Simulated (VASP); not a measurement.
# RbCl: thermal expansion, part 2 of 5

How fast does RbCl expand on heating, by the quasi-harmonic approximation? The start is a cell from a database of measured crystal structures.

VASP 6.6.1; PBEsol; plane waves and PAW (Rb_sv, Cl).

So far. Step 3 (Second relaxation): Little changed from the start: no atom moved by 0.005 Å and no cell edge by 0.1 %. Step 4 (Static energy at fixed volume, volume scale 1): Little changed from the start: no atom moved by 0.005 Å and no cell edge by 0.1 %.

The database entry behind the starting cell differs from later determinations by our own check (about 0.5 % short), so it need not match the best structure at ambient conditions.

## (5) Force constants in the supercell, volume scale 1

System of this step: RbCl. The cell holds 54 atoms: 27 Rb and 27 Cl. Cell: a = 13.890 Å, b = 13.890 Å, c = 13.890 Å, α = 60.0°, β = 60.0°, γ = 60.0°. It derives from RbCl, repeated 3×3×3.

Small displacements in a supercell give the force constants. They are interpolated to a mesh of wave vectors without the zone centre, which gives the lowest and highest frequency on that mesh and the vibrational free energy at this volume.

INCAR

```
SYSTEM = RbCl
PREC = Accurate
ENCUT = 400
EDIFF = 1E-07
NELM = 100
ISMEAR = 0
SIGMA = 0.05
LREAL = .FALSE.
ALGO = Normal
GGA = PS
NBANDS = 264
LWAVE = .FALSE.
LCHARG = .FALSE.
KPAR = 4
IBRION = 6
NSW = 1
NFREE = 2
POTIM = 0.015
ISIF = 0
ADDGRID = .TRUE.
```

POSCAR

```
RbCl
1.0
    0.0000000000      9.8220000000      9.8220000000
    9.8220000000      0.0000000000      9.8220000000
    9.8220000000      9.8220000000      0.0000000000
Rb Cl
27 27
Direct
    0.0000000000      0.0000000000      0.0000000000
    0.0000000000      0.0000000000      0.3333333333
    0.0000000000      0.0000000000      0.6666666667
    0.0000000000      0.3333333333      0.0000000000
    0.0000000000      0.3333333333      0.3333333333
    0.0000000000      0.3333333333      0.6666666667
    0.0000000000      0.6666666667      0.0000000000
    0.0000000000      0.6666666667      0.3333333333
    0.0000000000      0.6666666667      0.6666666667
    0.3333333333      0.0000000000      0.0000000000
    0.3333333333      0.0000000000      0.3333333333
    0.3333333333      0.0000000000      0.6666666667
    0.3333333333      0.3333333333      0.0000000000
    0.3333333333      0.3333333333      0.3333333333
    0.3333333333      0.3333333333      0.6666666667
    0.3333333333      0.6666666667      0.0000000000
    0.3333333333      0.6666666667      0.3333333333
    0.3333333333      0.6666666667      0.6666666667
    0.6666666667      0.0000000000      0.0000000000
    0.6666666667      0.0000000000      0.3333333333
    0.6666666667      0.0000000000      0.6666666667
    0.6666666667      0.3333333333      0.0000000000
    0.6666666667      0.3333333333      0.3333333333
    0.6666666667      0.3333333333      0.6666666667
    0.6666666667      0.6666666667      0.0000000000
    0.6666666667      0.6666666667      0.3333333333
    0.6666666667      0.6666666667      0.6666666667
    0.1666666667      0.1666666667      0.1666666667
    0.1666666667      0.1666666667      0.5000000000
    0.1666666667      0.1666666667      0.8333333333
    0.1666666667      0.5000000000      0.1666666667
    0.1666666667      0.5000000000      0.5000000000
    0.1666666667      0.5000000000      0.8333333333
    0.1666666667      0.8333333333      0.1666666667
    0.1666666667      0.8333333333      0.5000000000
    0.1666666667      0.8333333333      0.8333333333
    0.5000000000      0.1666666667      0.1666666667
    0.5000000000      0.1666666667      0.5000000000
    0.5000000000      0.1666666667      0.8333333333
    0.5000000000      0.5000000000      0.1666666667
    0.5000000000      0.5000000000      0.5000000000
    0.5000000000      0.5000000000      0.8333333333
    0.5000000000      0.8333333333      0.1666666667
    0.5000000000      0.8333333333      0.5000000000
    0.5000000000      0.8333333333      0.8333333333
    0.8333333333      0.1666666667      0.1666666667
    0.8333333333      0.1666666667      0.5000000000
    0.8333333333      0.1666666667      0.8333333333
    0.8333333333      0.5000000000      0.1666666667
    0.8333333333      0.5000000000      0.5000000000
    0.8333333333      0.5000000000      0.8333333333
    0.8333333333      0.8333333333      0.1666666667
    0.8333333333      0.8333333333      0.5000000000
    0.8333333333      0.8333333333      0.8333333333
```

KPOINTS

```
Automatic mesh
0
Gamma
2 2 2
0 0 0
```

PAW data sets: Rb_sv and Cl (PBE family, release 64).

On the command line:

```sh
mpirun -np 12 vasp_std
```

What it wrote:

```text
[banner, memory and clock lines left out]
running   12 mpi-ranks, on    1 nodes
 distrk:  each k-point on    3 cores,    4 groups
 distr:  one band on    1 cores,    3 groups

 POSCAR found type information on POSCAR RbCl
 POSCAR found :  2 types and      54 ions
 [... a notice as in an earlier step ...]

|                                                                             |
|               ----> ADVICE to this user running VASP <----                  |
|                                                                             |
|     You have a (more or less) 'large supercell' and for larger cells it     |
|     might be more efficient to use real-space projection operators.         |
|     Therefore, try LREAL= Auto in the INCAR file.                           |
|     Mind: For very accurate calculation, you might also keep the            |
|     reciprocal projection scheme (i.e. LREAL=.FALSE.).                      |
|                                                                             |

 [... a notice as in an earlier step ...]

 LDA part: xc-table for (Slater+PW92), standard interpolation
 POSCAR, INCAR and KPOINTS ok, starting setup
 FFT: planning ... GRIDC
 FFT: planning ... GRID_SOFT
 FFT: planning ... GRID
 WAVECAR not read
 entering main loop
       N       E                     dE             d eps       ncg     rms          rms(c)
DAV:   1     0.298953460083E+04    0.29895E+04   -0.16393E+05  1584   0.115E+03
DAV:   2     0.133381166883E+03   -0.28562E+04   -0.27812E+04  2034   0.270E+02
DAV:   3    -0.184403188293E+03   -0.31778E+03   -0.31677E+03  1926   0.892E+01
DAV:   4    -0.193906658956E+03   -0.95035E+01   -0.94860E+01  2160   0.170E+01
DAV:   5    -0.194412850637E+03   -0.50619E+00   -0.50611E+00  2436   0.312E+00    0.156E+01
DAV:   6    -0.186254960065E+03    0.81579E+01   -0.18402E+01  1842   0.512E+00    0.124E+01
DAV:   7    -0.185778563222E+03    0.47640E+00   -0.44777E+00  2049   0.254E+00    0.738E+00
DAV:   8    -0.186106094526E+03   -0.32753E+00   -0.54836E-01  1911   0.118E+00    0.111E+00
DAV:   9    -0.186155036120E+03   -0.48942E-01   -0.20101E-01  1851   0.555E-01    0.501E-01
DAV:  10    -0.186181602473E+03   -0.26566E-01   -0.34775E-02  1722   0.290E-01    0.124E-01
DAV:  11    -0.186182365431E+03   -0.76296E-03   -0.25752E-03  2412   0.608E-02    0.879E-02
DAV:  12    -0.186182824898E+03   -0.45947E-03   -0.53511E-04  1767   0.361E-02    0.327E-02
DAV:  13    -0.186182872298E+03   -0.47400E-04   -0.93571E-05  2070   0.141E-02    0.119E-02
DAV:  14    -0.186182871494E+03    0.80379E-06   -0.72831E-06  2076   0.441E-03    0.672E-03
DAV:  15    -0.186182870874E+03    0.62029E-06   -0.14463E-06  1971   0.179E-03    0.159E-03
DAV:  16    -0.186182870835E+03    0.38464E-07   -0.40109E-07  1290   0.102E-03
   1 F= -.18618287E+03 E0= -.18618287E+03  d E =-.162477E-10
 Found     2 degrees of freedom:
 Finite differences POTIM= 0.01500 DOF=   2
 bond charge predicted
       N       E                     dE             d eps       ncg     rms          rms(c)
DAV:   1    -0.186181784651E+03    0.10862E-02   -0.42425E-01  2121   0.739E-01    0.926E-02
DAV:   2    -0.186182625650E+03   -0.84100E-03   -0.95257E-03  2244   0.121E-01    0.355E-02
DAV:   3    -0.186182675350E+03   -0.49700E-04   -0.73899E-04  3033   0.227E-02    0.203E-02
DAV:   4    -0.186182672193E+03    0.31567E-05   -0.11951E-05  2478   0.548E-03    0.128E-02
DAV:   5    -0.186182670533E+03    0.16603E-05   -0.43091E-06  2442   0.432E-03    0.567E-03
DAV:   6    -0.186182670394E+03    0.13917E-06   -0.29594E-06  2838   0.405E-03    0.225E-03
DAV:   7    -0.186182670396E+03   -0.28558E-08   -0.17448E-06  3144   0.296E-03    0.142E-03
DAV:   8    -0.186182670434E+03   -0.37373E-07   -0.33387E-07  2199   0.965E-04
   2 F= -.18618267E+03 E0= -.18618267E+03  d E =-.149958E-10
[...]
3 F= -.18618267E+03 E0= -.18618267E+03  d E =-.144682E-10
[...]
4 F= -.18618268E+03 E0= -.18618268E+03  d E =-.147450E-10
 Finite differences progress:
  Degree of freedom:   2/  2
  Displacement:        1/  2
  Total:               3/  4
 bond charge predicted
       N       E                     dE             d eps       ncg     rms          rms(c)
DAV:   1    -0.186177706271E+03    0.49768E-02   -0.16763E+00  2175   0.123E+00    0.451E-01
DAV:   2    -0.186183059649E+03   -0.53534E-02   -0.57419E-02  2316   0.273E-01    0.205E-01
DAV:   3    -0.186182871690E+03    0.18796E-03   -0.10025E-03  2919   0.389E-02    0.128E-01
DAV:   4    -0.186182696414E+03    0.17528E-03   -0.18356E-03  2550   0.614E-02    0.644E-02
DAV:   5    -0.186182706281E+03   -0.98673E-05   -0.32727E-04  2406   0.226E-02    0.290E-02
DAV:   6    -0.186182699023E+03    0.72581E-05   -0.11792E-05  2685   0.493E-03    0.222E-02
DAV:   7    -0.186182682477E+03    0.16546E-04   -0.83686E-05  2424   0.121E-02    0.105E-02
DAV:   8    -0.186182683164E+03   -0.68683E-06   -0.17383E-05  2604   0.772E-03    0.162E-02
DAV:   9    -0.186182683405E+03   -0.24118E-06   -0.34472E-06  2748   0.370E-03    0.111E-02
DAV:  10    -0.186182683156E+03    0.24902E-06   -0.41430E-07  2127   0.980E-04    0.988E-03
DAV:  11    -0.186182682798E+03    0.35751E-06   -0.16129E-06  2118   0.222E-03    0.405E-03
DAV:  12    -0.186182682756E+03    0.42724E-07   -0.57243E-07  2073   0.168E-03
   5 F= -.18618268E+03 E0= -.18618268E+03  d E =-.150009E-10
 Finite differences progress:
  Degree of freedom:   2/  2
  Displacement:        2/  2
  Total:               4/  4
```

Run time: 28 min. Hardware: 12 MPI ranks of Intel Xeon 6975P-C (Granite Rapids), shared host; peak memory 22 GiB.

From OUTCAR (step 5):

```text
   k-points           NKPTS =      3   k-points in BZ     NKDIM =      3   number of bands    NBANDS=    264

   ENCUT  =  400.0 eV  29.40 Ry    5.42 a.u.  22.65 22.65 22.65*2*pi/ulx,y,z

   NELECT =     432.0000    total number of electrons

 E-fermi :  -1.6679

 k-point     1 :       0.0000    0.0000    0.0000
  band No.  band energies     occupation
    ...
    212      -1.9844      2.00000
    213      -1.9844      2.00000
    214      -1.8936      2.00000
    215      -1.8936      2.00000
    216      -1.8936      2.00000
    217       2.9935      0.00000
    218       4.4969      0.00000
    219       4.4974      0.00000
    220       4.4974      0.00000
    221       4.4974      0.00000
    ...

 POSITION                                       TOTAL-FORCE (eV/Angst)
 -----------------------------------------------------------------------------------
      0.00000      0.00000      0.00000         0.000127      0.000599      0.000599
      3.27400      3.27400      0.00000        -0.001929      0.000000      0.000016
      6.54800      6.54800      0.00000         0.000132      0.000596     -0.000596
      3.27400      0.00000      3.27400        -0.001929      0.000016     -0.000000
      6.54800      3.27400      3.27400        -0.007230      0.000000     -0.000000
      9.82200      6.54800      3.27400         0.000449      0.000736     -0.000000
      6.54800      0.00000      6.54800         0.000132     -0.000596      0.000596
      9.82200      3.27400      6.54800         0.000449      0.000000      0.000736
     13.09600      6.54800      6.54800        -0.000038     -0.000001     -0.000001
      0.00000      3.27400      3.27400        -0.007972      0.000000     -0.000000
      3.27400      6.54800      3.27400        -0.001929     -0.000016     -0.000000
      6.54800      9.82200      3.27400         0.000454      0.000740     -0.000000
      3.27400      3.27400      6.54800        -0.001929      0.000000     -0.000016
      6.54800      6.54800      6.54800         0.000132      0.000596      0.000596
      9.82200      9.82200      6.54800         0.000127      0.000599     -0.000599
      6.54800      3.27400      9.82200         0.000454      0.000000      0.000740
      9.82200      6.54800      9.82200         0.000127     -0.000599      0.000599
     13.09600      9.82200      9.82200        -0.000038      0.000001      0.000001
      0.00000      6.54800      6.54800         0.000127     -0.000599     -0.000599
      3.27400      9.82200      6.54800        -0.000038      0.000001     -0.000001
      6.54800     13.09600      6.54800         0.000454      0.000000     -0.000740
      3.27400      6.54800      9.82200        -0.000038     -0.000001      0.000001
      6.54800      9.82200      9.82200         0.000132     -0.000596     -0.000596
      9.82200     13.09600      9.82200         0.000449      0.000000     -0.000736
[...]
-----------------------------------------------------------------------------------
    total drift:                                0.000712      0.000000     -0.000004

  FREE ENERGIE OF THE ION-ELECTRON SYSTEM (eV)
  ---------------------------------------------------
  free  energy   TOTEN  =      -186.1826827555 eV

  energy  without entropy=     -186.1826827555  energy(sigma->0) =     -186.18268276

 Eigenvectors and eigenvalues of the dynamical matrix
 ----------------------------------------------------

   1 f  =    4.534428 THz    28.490652 2PiTHz  151.252242 cm-1    18.752880 meV
             X         Y         Z           dx          dy          dz
      0.000000  0.000000  0.000000    -0.030535    0.030743    0.026502
      3.274000  3.274000  0.000000    -0.014154    0.047123   -0.006367
      6.548000  6.548000  0.000000    -0.047227    0.014051    0.016446
      3.274000  0.000000  3.274000     0.019978   -0.036259    0.077015
      6.548000  3.274000  3.274000     0.039473   -0.016764    0.047260
      9.822000  6.548000  3.274000     0.024904   -0.031332    0.088577
      6.548000  0.000000  6.548000    -0.074999    0.048458   -0.017961
      9.822000  3.274000  6.548000    -0.036999    0.086457   -0.029212
     13.096000  6.548000  6.548000    -0.073187    0.050270   -0.009514
      0.000000  3.274000  3.274000     0.021855   -0.038136   -0.042376
      3.274000  6.548000  3.274000     0.041350   -0.018641   -0.072131
      6.548000  9.822000  3.274000     0.026781   -0.033210   -0.030814
      3.274000  3.274000  6.548000     0.075482   -0.102023    0.011251
      6.548000  6.548000  6.548000     0.113481   -0.064024   -0.000000
      9.822000  9.822000  6.548000     0.077294   -0.100211    0.019699
      6.548000  3.274000  9.822000    -0.000990    0.001198   -0.065221
      9.822000  6.548000  9.822000     0.015391    0.017578   -0.098091
     13.096000  9.822000  9.822000    -0.017682   -0.015494   -0.075278
      0.000000  6.548000  6.548000    -0.040295    0.013754    0.009514
      3.274000  9.822000  6.548000    -0.002296    0.051753   -0.001737
      6.548000 13.096000  6.548000    -0.038483    0.015566    0.017961
      3.274000  6.548000  9.822000     0.031836   -0.031629    0.081645
      6.548000  9.822000  9.822000     0.048217   -0.015248    0.048776
      9.822000 13.096000  9.822000     0.015144   -0.048321    0.071589
[...]
13.096000 13.096000 16.370000     0.155886   -0.210698    0.023235
     16.370000 16.370000 16.370000     0.234362   -0.132222    0.000000

   2 f  =    4.534428 THz    28.490652 2PiTHz  151.252242 cm-1    18.752880 meV
             X         Y         Z           dx          dy          dz
      0.000000  0.000000  0.000000    -0.035584   -0.051574   -0.030294
      3.274000  3.274000  0.000000     0.074892    0.058903    0.044999
      6.548000  6.548000  0.000000    -0.015324   -0.031313   -0.032646
      3.274000  0.000000  3.274000     0.072258    0.026354    0.077547
      6.548000  3.274000  3.274000     0.005919   -0.039985   -0.023975
      9.822000  6.548000  3.274000    -0.009321   -0.055225   -0.026643
      6.548000  0.000000  6.548000    -0.044608   -0.024641   -0.039319
      9.822000  3.274000  6.548000    -0.035971   -0.016004   -0.065864
     13.096000  6.548000  6.548000     0.050628    0.070596    0.033306
      0.000000  3.274000  3.274000     0.024372    0.074240    0.095519
      3.274000  6.548000  3.274000    -0.041967    0.007901   -0.006003
      6.548000  9.822000  3.274000    -0.057207   -0.007339   -0.008672
      3.274000  3.274000  6.548000    -0.044602   -0.024648    0.026546
      6.548000  6.548000  6.548000    -0.035964   -0.016010   -0.000000
      9.822000  9.822000  6.548000     0.050635    0.070589    0.099170
      6.548000  3.274000  9.822000    -0.086491   -0.000666   -0.015344
      9.822000  6.548000  9.822000     0.023985    0.109810    0.059949
     13.096000  9.822000  9.822000    -0.066231    0.019594   -0.017696
      0.000000  6.548000  6.548000    -0.014664   -0.054585   -0.033306
      3.274000  9.822000  6.548000    -0.006027   -0.045948   -0.059852
      6.548000 13.096000  6.548000     0.080572    0.040652    0.039319
      3.274000  6.548000  9.822000    -0.008661   -0.078496   -0.027303
      6.548000  9.822000  9.822000     0.101815    0.031980    0.047990
      9.822000 13.096000  9.822000     0.011599   -0.058236   -0.029655
[...]
13.096000 13.096000 16.370000    -0.092111   -0.050903    0.054822
     16.370000 16.370000 16.370000    -0.074273   -0.033065    0.000000

   3 f  =    4.534428 THz    28.490652 2PiTHz  151.252242 cm-1    18.752880 meV
             X         Y         Z           dx          dy          dz
    [... 9114 further lines ...]
      9.822000  9.822000 16.370000     0.099060   -0.030608   -0.010188
     13.096000 13.096000 16.370000     0.099060   -0.030608   -0.010188
     16.370000 16.370000 16.370000     0.099060   -0.030608   -0.010188

 ELASTIC MODULI CONTR FROM IONIC RELAXATION (kBar)
 Direction    XX          YY          ZZ          XY          YZ          ZX
 --------------------------------------------------------------------------------
 XX           0.0000      0.0000      0.0000      0.0000      0.0000      0.0000
 YY           0.0000      0.0000      0.0000      0.0000      0.0000      0.0000
 ZZ           0.0000      0.0000      0.0000      0.0000      0.0000      0.0000
 XY           0.0000      0.0000      0.0000      0.0000      0.0000      0.0000
 YZ           0.0000      0.0000      0.0000      0.0000      0.0000      0.0000
 ZX           0.0000      0.0000      0.0000      0.0000      0.0000      0.0000
 --------------------------------------------------------------------------------

[... 1 part as in an earlier step ...]

[... 11 further parts left out ...]
```

The last energy, forces, stress and levels in OUTCAR belong to the last displaced cell, not to the cell of POSCAR.

Numbers from this step:

| Quantity | Value |
| --- | --- |
| electrons | 432 |
| bands | 264 |
| irreducible k points | 3 |
| lowest frequency | 5.521 cm⁻¹ |
| highest frequency | 152.1 cm⁻¹ |
| zero point energy | 16.83 meV/atom |
| free energy 300 | -70.66 meV/atom |

Vibrational free energy against temperature:

```csv
temperature (K),vibrational free energy (meV/atom)
0,16.8
40,15.9
80,10.8
120,1.59
160,-10.8
200,-25.6
240,-42.4
280,-60.9
320,-80.8
360,-102
400,-124
440,-148
480,-172
520,-197
```

## (6) Static energy at fixed volume, volume scale 1.02

System of this step: RbCl. The structure is cubic, space group Fm-3m (No. 225). Conventional cell: a = 6.591 Å, b = 6.591 Å, c = 6.591 Å, α = 90.00°, β = 90.00°, γ = 90.00°. Nearest to Rb lie 6 Cl at 3.30 Å. Nearest to Cl lie 6 Rb at 3.30 Å. Farther neighbours and most contacts between anions are not listed.

INCAR

```
SYSTEM = RbCl
PREC = Accurate
ENCUT = 400
EDIFF = 1E-08
NELM = 100
ISMEAR = 0
SIGMA = 0.05
LREAL = .FALSE.
ALGO = Normal
GGA = PS
NBANDS = 14
LORBIT = 11
LWAVE = .FALSE.
LCHARG = .FALSE.
KPAR = 12
IBRION = 2
NSW = 30
ISIF = 4
EDIFFG = -0.002
```

POSCAR

```
RbCl
1.0
    0.0000000000      3.2956827511      3.2956827511
    3.2956827511      0.0000000000      3.2956827511
    3.2956827511      3.2956827511      0.0000000000
Rb Cl
1 1
Direct
    0.0000000000      0.0000000000      0.0000000000
    0.5000000000      0.5000000000      0.5000000000
```

KPOINTS

```
Automatic mesh
0
Gamma
9 9 9
0 0 0
```

On the command line:

```sh
mpirun -np 12 vasp_std
```

What it wrote:

```text
[... set-up lines as in an earlier step ...]
 entering main loop
       N       E                     dE             d eps       ncg     rms          rms(c)
DAV:   1     0.733099731496E+02    0.73310E+02   -0.58233E+03   980   0.800E+02
DAV:   2    -0.232882655967E+01   -0.75639E+02   -0.68321E+02  1374   0.160E+02
DAV:   3    -0.707720723597E+01   -0.47484E+01   -0.47264E+01  1298   0.422E+01
DAV:   4    -0.720320832368E+01   -0.12600E+00   -0.12597E+00  1436   0.686E+00
[...]
DAV:  14    -0.689428126920E+01   -0.47698E-08   -0.20385E-07  1022   0.283E-03    0.336E-04
DAV:  15    -0.689428122708E+01    0.42118E-07   -0.14055E-08   992   0.816E-04    0.217E-04
DAV:  16    -0.689428123313E+01   -0.60470E-08   -0.13923E-09   646   0.266E-04
   1 F= -.68942812E+01 E0= -.68942812E+01  d E =-.689428E+01
[...]
reached required accuracy - stopping structural energy minimisation
```

Run time: 3.4 s. Hardware: 12 MPI ranks; peak memory 2.1 GiB.

OUTCAR, selected parts (step 6):

```text
  Total       -0.1437321     -0.1437321     -0.1437321      0.0000000      0.0000000     -0.0000000
  in kB       -3.2166085     -3.2166085     -3.2166085      0.0000000      0.0000000     -0.0000000
  external PRESSURE =      -3.2166085 kB  Pullay stress =       0.0000000 kB

 POSITION                                       TOTAL-FORCE (eV/Angst)
 -----------------------------------------------------------------------------------
      0.00000      0.00000      0.00000        -0.000000     -0.000000      0.000000
      3.29568      3.29568      3.29568         0.000000      0.000000     -0.000000
 -----------------------------------------------------------------------------------
    total drift:                                0.000000      0.000000      0.000000

  FREE ENERGIE OF THE ION-ELECTRON SYSTEM (eV)
  ---------------------------------------------------
  free  energy   TOTEN  =        -6.8942812331 eV

  energy  without entropy=       -6.8942812331  energy(sigma->0) =       -6.89428123

[... 2 parts as in an earlier step ...]

[... 2 further parts left out ...]
[key lines of the parts left out:]
E-fermi :  -1.7489
```

Little changed from the start: no atom moved by 0.005 Å and no cell edge by 0.1 %.

(Part 2 of 5 ends here.)

[Lines on the potential files, build, host, timing and source positions are cut from VASP's logs without a mark.]

[Logs are printed without paths, hosts, clocks, repeated set-up lines and the standing remarks that a program may print on its own settings, such as how far it seeks lower states.]

[Hosts, paths, dates, database ids (printed as entryN), source tags and the programs' standing remarks are cut or masked in the printed files.]

[In band tables of VASP the shares of atoms and orbitals are scaled to a sum of 1 inside the atoms' spheres.]
